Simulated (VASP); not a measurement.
# BeAu (P2_13) in VASP: further runs

Runs on BeAu. Level: PBEsol. Tasks: single point.

Everything below comes from runs of VASP 6.6.1. Logs are shortened: lines on timing, memory, paths and dates and some standing lists are left out, and cuts for length are marked.

**1. The crystal as given**

The structure is cubic, space group P2_13 (No. 198). Conventional cell: a = 4.705 Å, b = 4.705 Å, c = 4.705 Å, α = 90.00°, β = 90.00°, γ = 90.00°. Be (site symmetry 3) has 7 Au at 2.50 to 2.53 Å as nearest neighbours. Around Au (site symmetry 3) lie 7 Be at 2.50 to 2.53 Å.

**2. Single point, PBEsol**

INCAR

```
SYSTEM = BeAu
ALGO = Fast ; EDIFF = 1E-7
ENCUT = 520 ; GGA = PS
ISIF = 2 ; ISMEAR = 0
LASPH = .TRUE. ; LCHARG = .FALSE.
LREAL = .FALSE. ; LWAVE = .FALSE.
NBANDS = 36 ; NELM = 80
PREC = Accurate ; SIGMA = 0.1
```

KPOINTS

```
k-points
0
G
  8 8 8
  0 0 0
```

POSCAR

```
BeAu
1.0
    4.7049233117      0.0000000000      0.0000000000
    0.0000000000      4.7049233117      0.0000000000
    0.0000000000      0.0000000000      4.7049233117
Be Au
4 4
Direct
    0.8458393618      0.8458393618      0.8458393618
    0.6541606382      0.1541606382      0.3458393618
    0.3458393618      0.6541606382      0.1541606382
    0.1541606382      0.3458393618      0.6541606382
    0.1527606933      0.1527606933      0.1527606933
    0.3472393067      0.8472393067      0.6527606933
    0.6527606933      0.3472393067      0.8472393067
    0.8472393067      0.6527606933      0.3472393067
```

Potentials or basis: VASP PAW PBE potentials, release 64 (Be, Au).

Started as:

```sh
> cat potpaw_PBE.64/Be/POTCAR potpaw_PBE.64/Au/POTCAR > POTCAR
> mpirun -np 1 vasp_std > vasp.out
```

OUTCAR:

```text
SYSTEM = BeAu
   EDIFF = 1E-7
   ENCUT = 520
   GGA = PS
   ISIF = 2
   ISMEAR = 0
   LASPH = .TRUE.
   LREAL = .FALSE.
   NELM = 80
   PREC = Accurate

 ion  position               nearest neighbor table
   1  0.846  0.846  0.846-   5 2.50   6 2.52   7 2.52   8 2.52   7 2.53   8 2.53   6 2.53
   2  0.654  0.154  0.346-   6 2.50   5 2.52   7 2.52   8 2.52   7 2.53   8 2.53   5 2.53
   3  0.346  0.654  0.154-   7 2.50   6 2.52   5 2.52   8 2.52   8 2.53   6 2.53   5 2.53
   4  0.154  0.346  0.654-   8 2.50   6 2.52   7 2.52   5 2.52   6 2.53   5 2.53   7 2.53
   5  0.153  0.153  0.153-   1 2.50   2 2.52   3 2.52   4 2.52   3 2.53   4 2.53   2 2.53   6 2.90
                             7 2.90   8 2.90   6 2.90   8 2.90   7 2.90
   6  0.347  0.847  0.653-   2 2.50   1 2.52   3 2.52   4 2.52   3 2.53   4 2.53   1 2.53   8 2.90
                             5 2.90   5 2.90   7 2.90   7 2.90   8 2.90
   7  0.653  0.347  0.847-   3 2.50   2 2.52   1 2.52   4 2.52   4 2.53   2 2.53   1 2.53   8 2.90
                             5 2.90   8 2.90   6 2.90   6 2.90   5 2.90
   8  0.847  0.653  0.347-   4 2.50   2 2.52   3 2.52   1 2.52   2 2.53   1 2.53   3 2.53   7 2.90
                             5 2.90   7 2.90   5 2.90   6 2.90   6 2.90

  LATTYP: Found a simple cubic cell.
 ALAT       =     4.7049233117

  Lattice vectors:

 A1 = (   4.7049233117,   0.0000000000,   0.0000000000)
 A2 = (   0.0000000000,   4.7049233117,   0.0000000000)
 A3 = (   0.0000000000,   0.0000000000,   4.7049233117)

Analysis of symmetry for initial positions (statically):
=====================================================================
 Subroutine PRICEL returns:
 Original cell was already a primitive cell.

 Routine SETGRP: Setting up the symmetry group for a
 simple cubic supercell.

 Subroutine GETGRP returns: Found 12 space group operations
 (whereof  3 operations were pure point group operations)
 out of a pool of 48 trial point group operations.

The static configuration has the point symmetry C_3 .
 The point group associated with its full space group is T   .

Analysis of symmetry for dynamics (positions and initial velocities):
=====================================================================
 Subroutine PRICEL returns:
 Original cell was already a primitive cell.

 Routine SETGRP: Setting up the symmetry group for a
 simple cubic supercell.

 Subroutine GETGRP returns: Found 12 space group operations
 (whereof  3 operations were pure point group operations)
 out of a pool of 48 trial point group operations.

The dynamic configuration has the point symmetry C_3 .
 The point group associated with its full space group is T   .

 Subroutine INISYM returns: Found 12 space group operations
 (whereof  3 operations are pure point group operations),
 and found     1 'primitive' translations

----------------------------------------------------------------------------------------

                                     Primitive cell

  volume of cell :     104.1496

  direct lattice vectors                    reciprocal lattice vectors
     4.704923312  0.000000000  0.000000000     0.212543316  0.000000000  0.000000000
     0.000000000  4.704923312  0.000000000     0.000000000  0.212543316  0.000000000
     0.000000000  0.000000000  4.704923312     0.000000000  0.000000000  0.212543316

  length of vectors
     4.704923312  4.704923312  4.704923312     0.212543316  0.212543316  0.212543316

  position of ions in fractional coordinates (direct lattice)
     0.845839362  0.845839362  0.845839362
     0.654160638  0.154160638  0.345839362
     0.345839362  0.654160638  0.154160638
     0.154160638  0.345839362  0.654160638
     0.152760693  0.152760693  0.152760693
     0.347239307  0.847239307  0.652760693
     0.652760693  0.347239307  0.847239307
     0.847239307  0.652760693  0.347239307

  ion indices of the primitive-cell ions
   primitive index   ion index
                 1           1
                 2           2
                 3           3
                 4           4
                 5           5
                 6           6
                 7           7
                 8           8

----------------------------------------------------------------------------------------

 KPOINTS: k-points

Automatic generation of k-mesh.
 Grid dimensions read from file:
 generate k-points for:    8    8    8

 Generating k-lattice:

  Cartesian coordinates                     Fractional coordinates (reciprocal lattice)
     0.026567914  0.000000000  0.000000000     0.125000000  0.000000000  0.000000000
     0.000000000  0.026567914  0.000000000     0.000000000  0.125000000  0.000000000
     0.000000000  0.000000000  0.026567914     0.000000000  0.000000000  0.125000000

  Length of vectors
     0.026567914  0.026567914  0.026567914

  Shift w.r.t. Gamma in fractional coordinates (k-lattice)
     0.000000000  0.000000000  0.000000000

[... 72 lines left out ...]
   NGX = 17   NGY = 17   NGZ = 17

 number of electron      52.0000007 magnetization

 Free energy of the ion-electron system (eV)
  ---------------------------------------------------
  ext. energy  EPLUGINS =         0.00000000
  ---------------------------------------------------
  free energy    TOTEN  =       -33.30462655 eV

  energy without entropy =      -33.29545818  energy(sigma->0) =      -33.30004237

 E-fermi :   8.5977     XC(G=0): -11.9472

 val. band max:        8.5890132889   @ k =   0.1250   0.1250   0.1250
 cond. band min:       8.6015221929   @ k =   0.3750   0.3750   0.2500
 fundamental gap:      0.0125089040
 Fermi energy:         8.5976853936

 k-point     1 :       0.0000    0.0000    0.0000
  band No.  band energies     occupation
      1      -2.0280      2.00000
      2       1.4103      2.00000
      3       1.4103      2.00000
      4       1.4103      2.00000
      5       2.1181      2.00000
      6       2.1181      2.00000
[... 28 lines left out ...]
     35      13.9169      0.00000
     36      14.7308      0.00000

 k-point     2 :       0.1250    0.0000    0.0000
  band No.  band energies     occupation
      1      -1.9133      2.00000
      2       1.3272      2.00000
      3       1.4118      2.00000
      4       1.4178      2.00000
      5       2.0422      2.00000
      6       2.0679      2.00000
[... 28 lines left out ...]
     35      14.3236      0.00000
     36      14.7445      0.00000

 k-point     3 :       0.2500    0.0000    0.0000
  band No.  band energies     occupation
      1      -1.5741      2.00000
      2       1.0587      2.00000
      3       1.3928      2.00000
      4       1.4013      2.00000
      5       1.8618      2.00000
      6       1.9980      2.00000
[... 28 lines left out ...]
     35      14.3781      0.00000
     36      15.3469      0.00000

 k-point     4 :       0.3750    0.0000    0.0000
  band No.  band energies     occupation
      1      -1.0281      2.00000
      2       0.4547      2.00000
      3       1.3523      2.00000
      4       1.3708      2.00000
      5       1.8145      2.00000
      6       1.9796      2.00000
[... 28 lines left out ...]
     35      14.5633      0.00000
     36      15.5118      0.00000

 k-point     5 :       0.5000    0.0000    0.0000
  band No.  band energies     occupation
      1      -0.3174      2.00000
      2      -0.3174      2.00000
      3       1.3409      2.00000
      4       1.3409      2.00000
      5       1.9018      2.00000
      6       1.9018      2.00000
[... 655 lines left out ...]
 k-point    22 :       0.1250    0.1250    0.1250
  band No.  band energies     occupation
      1      -1.6889      2.00000
      2       1.3144      2.00000
      3       1.3384      2.00000
      4       1.3872      2.00000
      5       2.0703      2.00000
      6       2.0796      2.00000
[... 28 lines left out ...]
     35      14.3052      0.00000
     36      14.4746      0.00000

 k-point    23 :       0.2500    0.1250    0.1250
  band No.  band energies     occupation
      1      -1.3608      2.00000
      2       1.0885      2.00000
      3       1.3282      2.00000
      4       1.4109      2.00000
      5       1.8930      2.00000
      6       2.0842      2.00000
[... 28 lines left out ...]
     35      14.5535      0.00000
     36      15.0339      0.00000

 k-point    24 :       0.3750    0.1250    0.1250
  band No.  band energies     occupation
      1      -0.8364      2.00000
      2       0.5469      2.00000
      3       1.3391      2.00000
      4       1.4155      2.00000
      5       1.8190      2.00000
      6       1.9677      2.00000
[... 28 lines left out ...]
     35      14.6138      0.00000
     36      15.7205      0.00000

 [... further k-points ...]
[... 5 lines left out ...]
  --------------------------------------------------------------------------------------
  -------------------------------------------------------------------------------------
  Total       -3.0968267     -3.0968267     -3.0968267      0.0000000      0.0000000      0.0000000
  in kB      -47.6397899    -47.6397899    -47.6397899      0.0000000      0.0000000      0.0000000
  external PRESSURE =     -47.6397899 kB  Pullay stress =       0.0000000 kB

 VOLUME and BASIS-vectors are now :
 -----------------------------------------------------------------------------
  energy-cutoff  :      520.00
  volume of cell :      104.15
      direct lattice vectors                 reciprocal lattice vectors
     4.704923312  0.000000000  0.000000000     0.212543316  0.000000000  0.000000000
     0.000000000  4.704923312  0.000000000     0.000000000  0.212543316  0.000000000
     0.000000000  0.000000000  4.704923312     0.000000000  0.000000000  0.212543316

 POSITION                                       TOTAL-FORCE (eV/Angst)
 -----------------------------------------------------------------------------------
      3.97961      3.97961      3.97961        -0.003798     -0.003798     -0.003798
      3.07778      0.72531      1.62715         0.003798      0.003798     -0.003798
      1.62715      3.07778      0.72531        -0.003798      0.003798      0.003798
      0.72531      1.62715      3.07778         0.003798     -0.003798      0.003798
      0.71873      0.71873      0.71873        -0.006584     -0.006584     -0.006584
      1.63373      3.98620      3.07119         0.006584      0.006584     -0.006584
      3.07119      1.63373      3.98620        -0.006584      0.006584      0.006584
      3.98620      3.07119      1.63373         0.006584     -0.006584      0.006584
 -----------------------------------------------------------------------------------
    total drift:                                0.000000     -0.000000     -0.000000

  FREE ENERGIE OF THE ION-ELECTRON SYSTEM (eV)
  ---------------------------------------------------
  free  energy   TOTEN  =       -33.3046265489 eV

  energy  without entropy=      -33.2954581816  energy(sigma->0) =      -33.30004237
```

It took 2.5 min on 1 thread of Intel Xeon Platinum 8488C (Sapphire Rapids), shared host; peak memory 0.29 GiB.

Results:

| Item | Value |
| --- | --- |
| Free energy | -33.3046 eV |
| Pressure | -4.8 GPa |
| Largest force | 0.011 eV/Å |
| Band gap on the k mesh | none (metal or under the smearing width) |

Forces on the atoms (eV/Å):
```
Be  -0.004 -0.004 -0.004
Be   0.004  0.004 -0.004
Be  -0.004  0.004  0.004
Be   0.004 -0.004  0.004
Au  -0.007 -0.007 -0.007
Au   0.007  0.007 -0.007
Au  -0.007  0.007  0.007
Au   0.007 -0.007  0.007
```

Caveat: the PAW data sets were made with another functional, which shifts forces and pressure a little.

**3. Single point, PBEsol**

This run uses another cell than the first one, of 13.40 Å³/atom, 1.029 times its volume.

INCAR

```
SYSTEM = BeAu
  PREC = Accurate
  ENCUT = 520
  EDIFF = 1E-6
  ISMEAR = 0
  SIGMA = 0.1
  LREAL = .False.
  LASPH = .True.
  NELM = 60
  ALGO = Fast
  ISIF = 2
  LWAVE = .False.
  LCHARG = .False.
  GGA = PS
  NBANDS = 36
```

KPOINTS

```
Automatic mesh
0
Gamma
  8 8 8
  0 0 0
```

POSCAR

```
BeAu
1.0
    4.7501657344      0.0000000000      0.0000000000
    0.0000000000      4.7501657344      0.0000000000
    0.0000000000      0.0000000000      4.7501657344
Be Au
4 4
Direct
    0.8453017564      0.8453017564      0.8453017564
    0.6546982436      0.1546982436      0.3453017564
    0.3453017564      0.6546982436      0.1546982436
    0.1546982436      0.3453017564      0.6546982436
    0.1511801225      0.1511801225      0.1511801225
    0.3488198775      0.8488198775      0.6511801225
    0.6511801225      0.3488198775      0.8488198775
    0.8488198775      0.6511801225      0.3488198775
```

Potentials or basis: VASP PAW PBE potentials, release 64 (Be, Au).

Started as:

```sh
> cat potpaw_PBE.64/Be/POTCAR potpaw_PBE.64/Au/POTCAR > POTCAR
> mpirun -np 1 vasp_std > vasp.out
```

It took 2.1 min on 1 thread of Intel Xeon Platinum 8488C (Sapphire Rapids), shared host; peak memory 0.28 GiB.

The run converged. Its results:

* Free energy: -33.1791 eV
* Pressure: -8.5 GPa
* Largest force: 0.004 eV/Å
* Band gap on the k mesh: none (metal or under the smearing width)

Forces on the atoms (eV/Å):
```
Be   0.002  0.002  0.002
Be  -0.002 -0.002  0.002
Be   0.002 -0.002 -0.002
Be  -0.002  0.002 -0.002
Au   0.002  0.002  0.002
Au  -0.002 -0.002  0.002
Au   0.002 -0.002 -0.002
Au  -0.002  0.002 -0.002
```

Levels at points of the mesh, in eV from the Fermi level:
```
           k point  band 24  band 25  band 26  band 27  band 28  band 29
(0.00, 0.00, 0.00)    -2.25    -0.41    -0.41    -0.41     4.25     4.25
(0.50, 0.00, 0.00)    -1.73    -0.45    -0.45     0.91     0.91     2.69
(0.50, 0.50, 0.00)    -3.42     0.33     0.33     1.14     1.14     3.25
(0.50, 0.50, 0.50)    -3.36    -1.67    -1.67    -1.67    -1.67     6.67
```

Caveat: the PAW data sets were made with another functional, which shifts forces and pressure a little. The run has no spin-orbit coupling, so splittings on Au are missing.

**4. Single point, PBEsol**

This run uses another cell than the first one, of 13.90 Å³/atom, 1.068 times its volume.

INCAR

```
ALGO     = Fast           # electronic algorithm
EDIFF    = 1E-7           # SCF threshold, eV
ENCUT    = 520            # plane-wave cutoff, eV
GGA      = PS             # functional
ISIF     = 2              # what is computed and relaxed
ISMEAR   = 0              # smearing method
LASPH    = T              # aspherical terms in the spheres
LCHARG   = F              # write CHGCAR
LREAL    = F              # projectors in reciprocal space
LWAVE    = F              # write WAVECAR
NBANDS   = 36             # bands
NELM     = 80             # most SCF steps
PREC     = Accurate       # precision mode
SIGMA    = 0.1            # smearing width, eV
```

KPOINTS

```
k-points
0
Gamma
  8 8 8
```

POSCAR

```
BeAu
1.0
    4.8091800386      0.0000000000      0.0000000000
    0.0000000000      4.8091800386      0.0000000000
    0.0000000000      0.0000000000      4.8091800386
Be Au
4 4
Direct
    0.8444339034      0.8444339034      0.8444339034
    0.6555660966      0.1555660966      0.3444339034
    0.3444339034      0.6555660966      0.1555660966
    0.1555660966      0.3444339034      0.6555660966
    0.1493703545      0.1493703545      0.1493703545
    0.3506296455      0.8506296455      0.6493703545
    0.6493703545      0.3506296455      0.8506296455
    0.8506296455      0.6493703545      0.3506296455
```

Started as:

```sh
> cat potpaw_PBE.64/Be/POTCAR potpaw_PBE.64/Au/POTCAR > POTCAR
> mpirun -np 1 vasp_std > vasp.out
```

It took 2 min on 1 thread of Intel Xeon Platinum 8488C (Sapphire Rapids), shared host; peak memory 0.29 GiB.

The run converged. Its results:

```yaml
Free_energy: -32.9107 eV
Pressure: -12.7 GPa
Largest_force: 0.015 eV/Å
Band_gap_on_the_k_mesh: none (metal or under the smearing width)
```

Forces in eV/Å, atoms in the order of the input:
```
Be   0.008  0.008  0.008
Be  -0.008 -0.008  0.008
Be   0.008 -0.008 -0.008
Be  -0.008  0.008 -0.008
Au   0.001  0.001  0.001
Au  -0.001 -0.001  0.001
Au   0.001 -0.001 -0.001
Au  -0.001  0.001 -0.001
```

Levels at points of the mesh, in eV from the Fermi level:
```csv
k point,band 22,band 23,band 24,band 25,band 26,band 27,band 28,band 29,band 30,band 31
"(0.00, 0.00, 0.00)",-2.21,-2.21,-2.21,-0.41,-0.41,-0.41,4.15,4.15,4.38,4.38
"(0.50, 0.00, 0.00)",-3.32,-1.65,-1.65,-0.45,-0.45,0.83,0.83,2.54,2.54,5.01
"(0.50, 0.50, 0.00)",-3.58,-3.37,-3.37,0.34,0.34,1.11,1.11,3.08,3.08,3.54
"(0.50, 0.50, 0.50)",-3.28,-3.28,-3.28,-1.66,-1.66,-1.66,-1.66,6.49,6.49,6.49
```

Caveat: the PAW data sets were made with another functional, which shifts forces and pressure a little. Spin-orbit coupling is left out, which matters for the levels of Au.

**5. Overview**

```tsv
cell	further INCAR settings	gap on the mesh (eV)	pressure (GPa)	largest force (eV/Å)
P2_13, 13.02 Å³/atom	ALGO = Fast; EDIFF = 1e-07; NBANDS = 36	none	-4.8	0.01
P2_13, 13.4 Å³/atom	ALGO = Fast; EDIFF = 1e-06; NBANDS = 36	none	-8.5	-
P2_13, 13.9 Å³/atom	ALGO = Fast; EDIFF = 1e-07; NBANDS = 36	none	-12.7	0.01
```

Alike in all rows: task single point; level PBEsol; potentials or basis VASP PAW PBE potentials, release 64 (Be, Au); no spin polarisation; k mesh 8 × 8 × 8; cutoff (eV) 520; smearing gaussian 0.1 eV.

Every run on the cell as given and a fine mesh finds a metal.

Caveats: the PAW data sets were made with another functional, which shifts forces and pressure a little.

Total energies depend on the potentials used, so only differences within one code and one set of settings carry meaning.
